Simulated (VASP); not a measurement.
# Li2SnF6 (P-31m) in VASP: single point with PBEsol

Aim: the single point of Li2SnF6 with PBEsol.

Everything below comes from runs of VASP 6.6.1. Logs are shortened: lines on timing, memory, paths and dates and some standing lists are left out, and cuts for length are marked.

**1. The cell of the first run**

Symmetry: P-31m, No. 162, trigonal system. The conventional cell has a = 4.910 Å, b = 4.910 Å, c = 4.538 Å, α = 90.00°, β = 90.00°, γ = 120.00°. Within 2.6 Å of Li (site symmetry 32) lie 6 F at 1.99 Å. Within 2.6 Å of Sn (site symmetry -3m) lie 6 F at 1.99 Å. Within 2.6 Å of F (site symmetry m) lie 2 Li at 1.99 Å and 1 Sn at 1.99 Å.

**2. Single point, PBEsol**

File INCAR:

```
SYSTEM = Li2SnF6
  PREC = Accurate
  ENCUT = 520
  EDIFF = 1E-7
  ISMEAR = 0
  SIGMA = 0.01
  LREAL = .False.
  LASPH = .True.
  NELM = 80
  ALGO = Normal
  ISIF = 2
  LWAVE = .False.
  LCHARG = .False.
  GGA = PS
  NBANDS = 41
  LUSENCCL = .False.
```

File KPOINTS:

```
regular mesh
0
Gamma
  3 3 2
  0 0 0
```

File POSCAR:

```
Li2SnF6
1.0
    4.9095139345      0.0000000000      0.0000000000
   -2.4547569672      4.2517637875      0.0000000000
    0.0000000000      0.0000000000      4.5380390800
Li Sn F
2 1 6
Direct
    0.6666666667      0.3333333333      0.5000000000
    0.3333333333      0.6666666667      0.5000000000
    0.0000000000      0.0000000000      0.0000000000
    0.3290910600      0.3290910600      0.2550271900
    0.6709089400      0.6709089400      0.7449728100
    0.6709089400      0.0000000000      0.2550271900
    0.3290910600      0.0000000000      0.7449728100
    0.0000000000      0.6709089400      0.2550271900
    0.0000000000      0.3290910600      0.7449728100
```

Potentials or basis: VASP PAW PBE potentials, release 64 (Li_sv, Sn_d, F).

Run with:

```sh
$ cat potpaw_PBE.64/Li_sv/POTCAR potpaw_PBE.64/Sn_d/POTCAR potpaw_PBE.64/F/POTCAR > POTCAR
$ mpirun -np 1 vasp_std > vasp.out
```

OUTCAR:

```text
SYSTEM = Li2SnF6
   PREC = Accurate
   ENCUT = 520
   EDIFF = 1E-7
   ISMEAR = 0
   LREAL = .False.
   LASPH = .True.
   NELM = 80
   ISIF = 2
   GGA = PS

 ion  position               nearest neighbor table
   1  0.667  0.333  0.500-   6 1.99   9 1.99   8 1.99   7 1.99   5 1.99   4 1.99
   2  0.333  0.667  0.500-   7 1.99   8 1.99   9 1.99   6 1.99   4 1.99   5 1.99
   3  0.000  0.000  0.000-   8 1.99   9 1.99   6 1.99   7 1.99   4 1.99   5 1.99
   4  0.329  0.329  0.255-   2 1.99   1 1.99   3 1.99
   5  0.671  0.671  0.745-   1 1.99   2 1.99   3 1.99
   6  0.671  0.000  0.255-   1 1.99   2 1.99   3 1.99
   7  0.329  0.000  0.745-   2 1.99   1 1.99   3 1.99
   8  0.000  0.671  0.255-   2 1.99   1 1.99   3 1.99
   9  0.000  0.329  0.745-   1 1.99   2 1.99   3 1.99

  LATTYP: Found a hexagonal cell.
 ALAT       =     4.9095139345
 C/A-ratio  =     0.9243357164

  Lattice vectors:

 A1 = (   4.9095139345,   0.0000000000,   0.0000000000)
 A2 = (  -2.4547569672,   4.2517637875,   0.0000000000)
 A3 = (   0.0000000000,   0.0000000000,   4.5380390800)

Analysis of symmetry for initial positions (statically):
=====================================================================
 Subroutine PRICEL returns:
 Original cell was already a primitive cell.

 Routine SETGRP: Setting up the symmetry group for a
 hexagonal supercell.

 Subroutine GETGRP returns: Found 12 space group operations
 (whereof 12 operations were pure point group operations)
 out of a pool of 24 trial point group operations.

The static configuration has the point symmetry D_3d.

Analysis of symmetry for dynamics (positions and initial velocities):
=====================================================================
 Subroutine PRICEL returns:
 Original cell was already a primitive cell.

 Routine SETGRP: Setting up the symmetry group for a
 hexagonal supercell.

 Subroutine GETGRP returns: Found 12 space group operations
 (whereof 12 operations were pure point group operations)
 out of a pool of 24 trial point group operations.

The dynamic configuration has the point symmetry D_3d.

 Subroutine INISYM returns: Found 12 space group operations
 (whereof 12 operations are pure point group operations),
 and found     1 'primitive' translations

----------------------------------------------------------------------------------------

                                     Primitive cell

  volume of cell :      94.7275

  direct lattice vectors                    reciprocal lattice vectors
     4.909513934  0.000000000  0.000000000     0.203686152  0.117598255 -0.000000000
    -2.454756967  4.251763787  0.000000000     0.000000000  0.235196509  0.000000000
     0.000000000  0.000000000  4.538039080     0.000000000 -0.000000000  0.220359495

  length of vectors
     4.909513934  4.909513934  4.538039080     0.235196509  0.235196509  0.220359495

  position of ions in fractional coordinates (direct lattice)
     0.666666667  0.333333333  0.500000000
     0.333333333  0.666666667  0.500000000
     0.000000000  0.000000000  0.000000000
     0.329091060  0.329091060  0.255027190
     0.670908940  0.670908940  0.744972810
     0.670908940  0.000000000  0.255027190
     0.329091060  0.000000000  0.744972810
     0.000000000  0.670908940  0.255027190
     0.000000000  0.329091060  0.744972810

  ion indices of the primitive-cell ions
   primitive index   ion index
                 1           1
                 2           2
                 3           3
                 4           4
                 5           5
                 6           6
                 7           7
                 8           8
                 9           9

----------------------------------------------------------------------------------------

 KPOINTS: regular mesh

Automatic generation of k-mesh.
 Grid dimensions read from file:
 generate k-points for:    3    3    2

 Generating k-lattice:

  Cartesian coordinates                     Fractional coordinates (reciprocal lattice)
     0.067895384  0.039199418 -0.000000000     0.333333333  0.000000000  0.000000000
     0.000000000  0.078398836  0.000000000     0.000000000  0.333333333  0.000000000
     0.000000000 -0.000000000  0.110179748     0.000000000  0.000000000  0.500000000

  Length of vectors
     0.078398836  0.078398836  0.110179748

  Shift w.r.t. Gamma in fractional coordinates (k-lattice)
     0.000000000  0.000000000  0.000000000

 Subroutine IBZKPT returns following result:
 ===========================================

 Found      6 irreducible k-points:

 Following reciprocal coordinates:
            Coordinates               Weight
  0.000000  0.000000  0.000000      1.000000
  0.333333  0.000000  0.000000      6.000000
  0.333333  0.333333  0.000000      2.000000
  0.000000  0.000000  0.500000      1.000000
  0.333333  0.000000  0.500000      6.000000
  0.333333  0.333333  0.500000      2.000000
   k-points           NKPTS =      6   k-points in BZ     NKDIM =      6   number of bands    NBANDS=     41
   number of dos      NEDOS =    301   number of ions     NIONS =      9
   total plane-waves  NPLWV =  57600
   dimension x,y,z NGX =    40 NGY =   40 NGZ =   36
   dimension x,y,z NGXF=    80 NGYF=   80 NGZF=   72
   ions per type =               2   1   6
   NGX,Y,Z   is equivalent  to a cutoff of  13.54, 13.54, 13.19 a.u.
   NGXF,Y,Z  is equivalent  to a cutoff of  27.09, 27.09, 26.38 a.u.
 SYSTEM =  Li2SnF6
   PREC   = accura    normal or accurate (medium, high low for compatibility)
   ISTART =      0    job   : 0-new  1-cont  2-samecut
   ICHARG =      2    charge: 1-file 2-atom 10-const
   ISPIN  =      1    spin polarized calculation?
   LNONCOLLINEAR =      F non collinear calculations
   LSORBIT =      F    spin-orbit coupling
   LASPH  =      T    aspherical Exc in radial PAW
   ENCUT  =  520.0 eV  38.22 Ry    6.18 a.u.   9.13  9.13  8.44*2*pi/ulx,y,z
   NELM   =     80;   NELMIN=  2; NELMDL= -5     # of ELM steps
   EDIFF  = 0.1E-06   stopping-criterion for ELM
   LREAL  =      F    real-space projection
   EDIFFG = 0.1E-05   stopping-criterion for IOM
   NSW    =      0    number of steps for IOM
   IBRION =     -1    ionic relax: 0-MD 1-quasi-New 2-CG
   NFREE  =      0    steps in history (QN), initial steepest desc. (CG)
   ISIF   =      2    stress and relaxation
   ISYM   =      2    0-nonsym 1-usesym 2-fastsym
   POTIM  = 0.5000    time-step for ionic-motion
   TEBEG  =    0.0;   TEEND  =   0.0 temperature during run
   PSTRESS=    0.0 pullay stress
   NELECT =      62.0000    total number of electrons
   NUPDOWN=      -1.0000    fix difference up-down
   EMIN   =  10.00;   EMAX   =-10.00  energy-range for DOS
   EFERMI =   0.00;   METHOD = LEGACY
   ISMEAR =     0;   SIGMA  =   0.01  broadening in eV -4-tet -1-fermi 0-gaus
   EFERMI_NEDOS =   21; number of points for ismear=-14 and -15
   IALGO  =     38    algorithm
   IMIX   =      4    mixing-type and parameters
     AMIX     =   0.40;   BMIX     =  1.00
     AMIX_MAG =   1.60;   BMIX_MAG =  1.00
  volume/ion in A,a.u.               =      10.53        71.03
  Fermi-wavevector in a.u.,A,eV,Ry     =   1.421391  2.686039 27.488548  2.020351
  Thomas-Fermi vector in A             =   2.542205
   LORBIT       =      0    0 simple, 1 ext, 2 COOP (PROOUT), +10 PAW based schemes
   GGA     = PS    functional components
   LHFCALC =     F    Hartree Fock is set to
   AEXX    =    0.0000 exact exchange contribution
   IVDW    =     0    specifies the selected vdW correction
   LEPSILON=     F    determine dielectric tensor
   LRPA    =     F    only Hartree local field effects (RPA)
 non-spin polarized calculation
 Gauss-broadening in eV      SIGMA  =   0.01
  energy-cutoff  :      520.00
  volume of cell :       94.73
 maximum number of plane-waves:      2572
 NGX is ok and might be reduce to    40
   NGX = 19   NGY = 19   NGZ = 17

 number of electron      61.9999988 magnetization

 Free energy of the ion-electron system (eV)
  ---------------------------------------------------
  ext. energy  EPLUGINS =         0.00000000
  ---------------------------------------------------
  free energy    TOTEN  =       -44.62661062 eV

  energy without entropy =      -44.62661062  energy(sigma->0) =      -44.62661062

 E-fermi :  -0.4157     XC(G=0): -10.2458

 val. band max:       -0.4765762345   @ k =   0.3333   0.0000   0.0000
 cond. band min:       4.7744462754   @ k =   0.0000   0.0000   0.0000
 fundamental gap:      5.2510225099
 Fermi energy:        -0.4156874212

 k-point     1 :       0.0000    0.0000    0.0000
  band No.  band energies     occupation
      1     -40.3192      2.00000
      2     -40.2868      2.00000
      3     -21.1752      2.00000
      4     -21.1752      2.00000
      5     -21.1736      2.00000
      6     -20.3366      2.00000
[... 33 lines left out ...]
     40      15.4283      0.00000
     41      15.8854      0.00000

 k-point     2 :       0.3333    0.0000    0.0000
  band No.  band energies     occupation
      1     -40.3124      2.00000
      2     -40.2937      2.00000
      3     -21.1891      2.00000
      4     -21.1728      2.00000
      5     -20.9823      2.00000
      6     -20.4473      2.00000
[... 33 lines left out ...]
     40      15.1582      0.00000
     41      15.6808      0.00000

 k-point     3 :       0.3333    0.3333    0.0000
  band No.  band energies     occupation
      1     -40.3030      2.00000
      2     -40.3030      2.00000
      3     -21.1709      2.00000
      4     -21.1709      2.00000
      5     -20.8674      2.00000
      6     -20.4916      2.00000
[... 33 lines left out ...]
     40      15.1564      0.00000
     41      15.1564      0.00000

 k-point     4 :       0.0000    0.0000    0.5000
  band No.  band energies     occupation
      1     -40.3191      2.00000
      2     -40.2868      2.00000
      3     -21.1923      2.00000
      4     -21.1923      2.00000
      5     -20.9103      2.00000
      6     -20.6341      2.00000
[... 33 lines left out ...]
     40      15.0791      0.00000
     41      16.0548      0.00000

 k-point     5 :       0.3333    0.0000    0.5000
  band No.  band energies     occupation
      1     -40.3123      2.00000
      2     -40.2936      2.00000
      3     -21.2653      2.00000
      4     -21.2264      2.00000
      5     -20.7587      2.00000
      6     -20.4978      2.00000
[... 33 lines left out ...]
     40      14.9058      0.00000
     41      16.6994      0.00000

 k-point     6 :       0.3333    0.3333    0.5000
  band No.  band energies     occupation
      1     -40.3030      2.00000
      2     -40.3030      2.00000
      3     -21.2690      2.00000
      4     -21.2690      2.00000
      5     -20.6509      2.00000
      6     -20.4268      2.00000
[... 33 lines left out ...]
     40      14.8722      0.00000
     41      16.3927      0.00000

------------------------ aborting loop because EDIFF is reached ----------------------------------------

  FORCE on cell =-STRESS in cart. coord.  units (eV):
  Direction    XX          YY          ZZ          XY          YZ          ZX
  --------------------------------------------------------------------------------------
  -------------------------------------------------------------------------------------
  Total        1.0637156      1.0637156      1.0196491      0.0000000      0.0000000     -0.0000000
  in kB       17.9912058     17.9912058     17.2458836      0.0000000      0.0000000     -0.0000000
  external PRESSURE =      17.7427651 kB  Pullay stress =       0.0000000 kB

 VOLUME and BASIS-vectors are now :
 -----------------------------------------------------------------------------
  energy-cutoff  :      520.00
  volume of cell :       94.73
      direct lattice vectors                 reciprocal lattice vectors
     4.909513934  0.000000000  0.000000000     0.203686152  0.117598255 -0.000000000
    -2.454756967  4.251763787  0.000000000     0.000000000  0.235196509  0.000000000
     0.000000000  0.000000000  4.538039080     0.000000000 -0.000000000  0.220359495

 POSITION                                       TOTAL-FORCE (eV/Angst)
 -----------------------------------------------------------------------------------
      2.45476      1.41725      2.26902        -0.000000     -0.000000      0.000000
     -0.00000      2.83451      2.26902        -0.000000     -0.000000      0.000000
      0.00000      0.00000      0.00000        -0.000000      0.000000      0.000000
      0.80784      1.39922      1.15732         0.019746      0.034201      0.000013
      1.64692      2.85255      3.38072        -0.019746     -0.034201     -0.000013
      3.29384      0.00000      1.15732        -0.039492     -0.000000      0.000013
      1.61568      0.00000      3.38072         0.039492      0.000000     -0.000013
     -1.64692      2.85255      1.15732         0.019746     -0.034201      0.000013
     -0.80784      1.39922      3.38072        -0.019746      0.034201     -0.000013
 -----------------------------------------------------------------------------------
    total drift:                                0.000000      0.000000     -0.000000

  FREE ENERGIE OF THE ION-ELECTRON SYSTEM (eV)
  ---------------------------------------------------
  free  energy   TOTEN  =       -44.6266106210 eV

  energy  without entropy=      -44.6266106210  energy(sigma->0) =      -44.62661062
```

It took 14 s on 1 × NVIDIA H100 80GB with 1 thread of Intel Xeon Platinum 8481C at 2.70GHz (Sapphire Rapids), shared host; peak memory 1.2 GiB.

What came out:

```yaml
Free_energy: -44.6266 eV
Largest_force: 0.039 eV/Å
Band_gap_on_the_k_mesh: 5.25 eV, indirect (least direct gap 5.28 eV)
```

Forces in eV/Å, atoms in the order of the input:
```
Li   0.000  0.000  0.000
Li   0.000  0.000  0.000
Sn   0.000  0.000  0.000
F    0.020  0.034  0.000
F   -0.020 -0.034  0.000
F   -0.039  0.000  0.000
F    0.039  0.000  0.000
F    0.020 -0.034  0.000
F   -0.020  0.034  0.000
```

Caveat: the k points lie up to 0.69 Å⁻¹ apart; the cutoff is under 1.25 times the usual one of these potentials, so pressure, stress and relaxed cells hold a basis-set (Pulay) error; the PAW data sets were made with another functional, which shifts forces and pressure a little; spin-orbit coupling is left out, which moves the levels of the heavy elements. As with any semilocal functional, this PBEsol gap is likely too small.
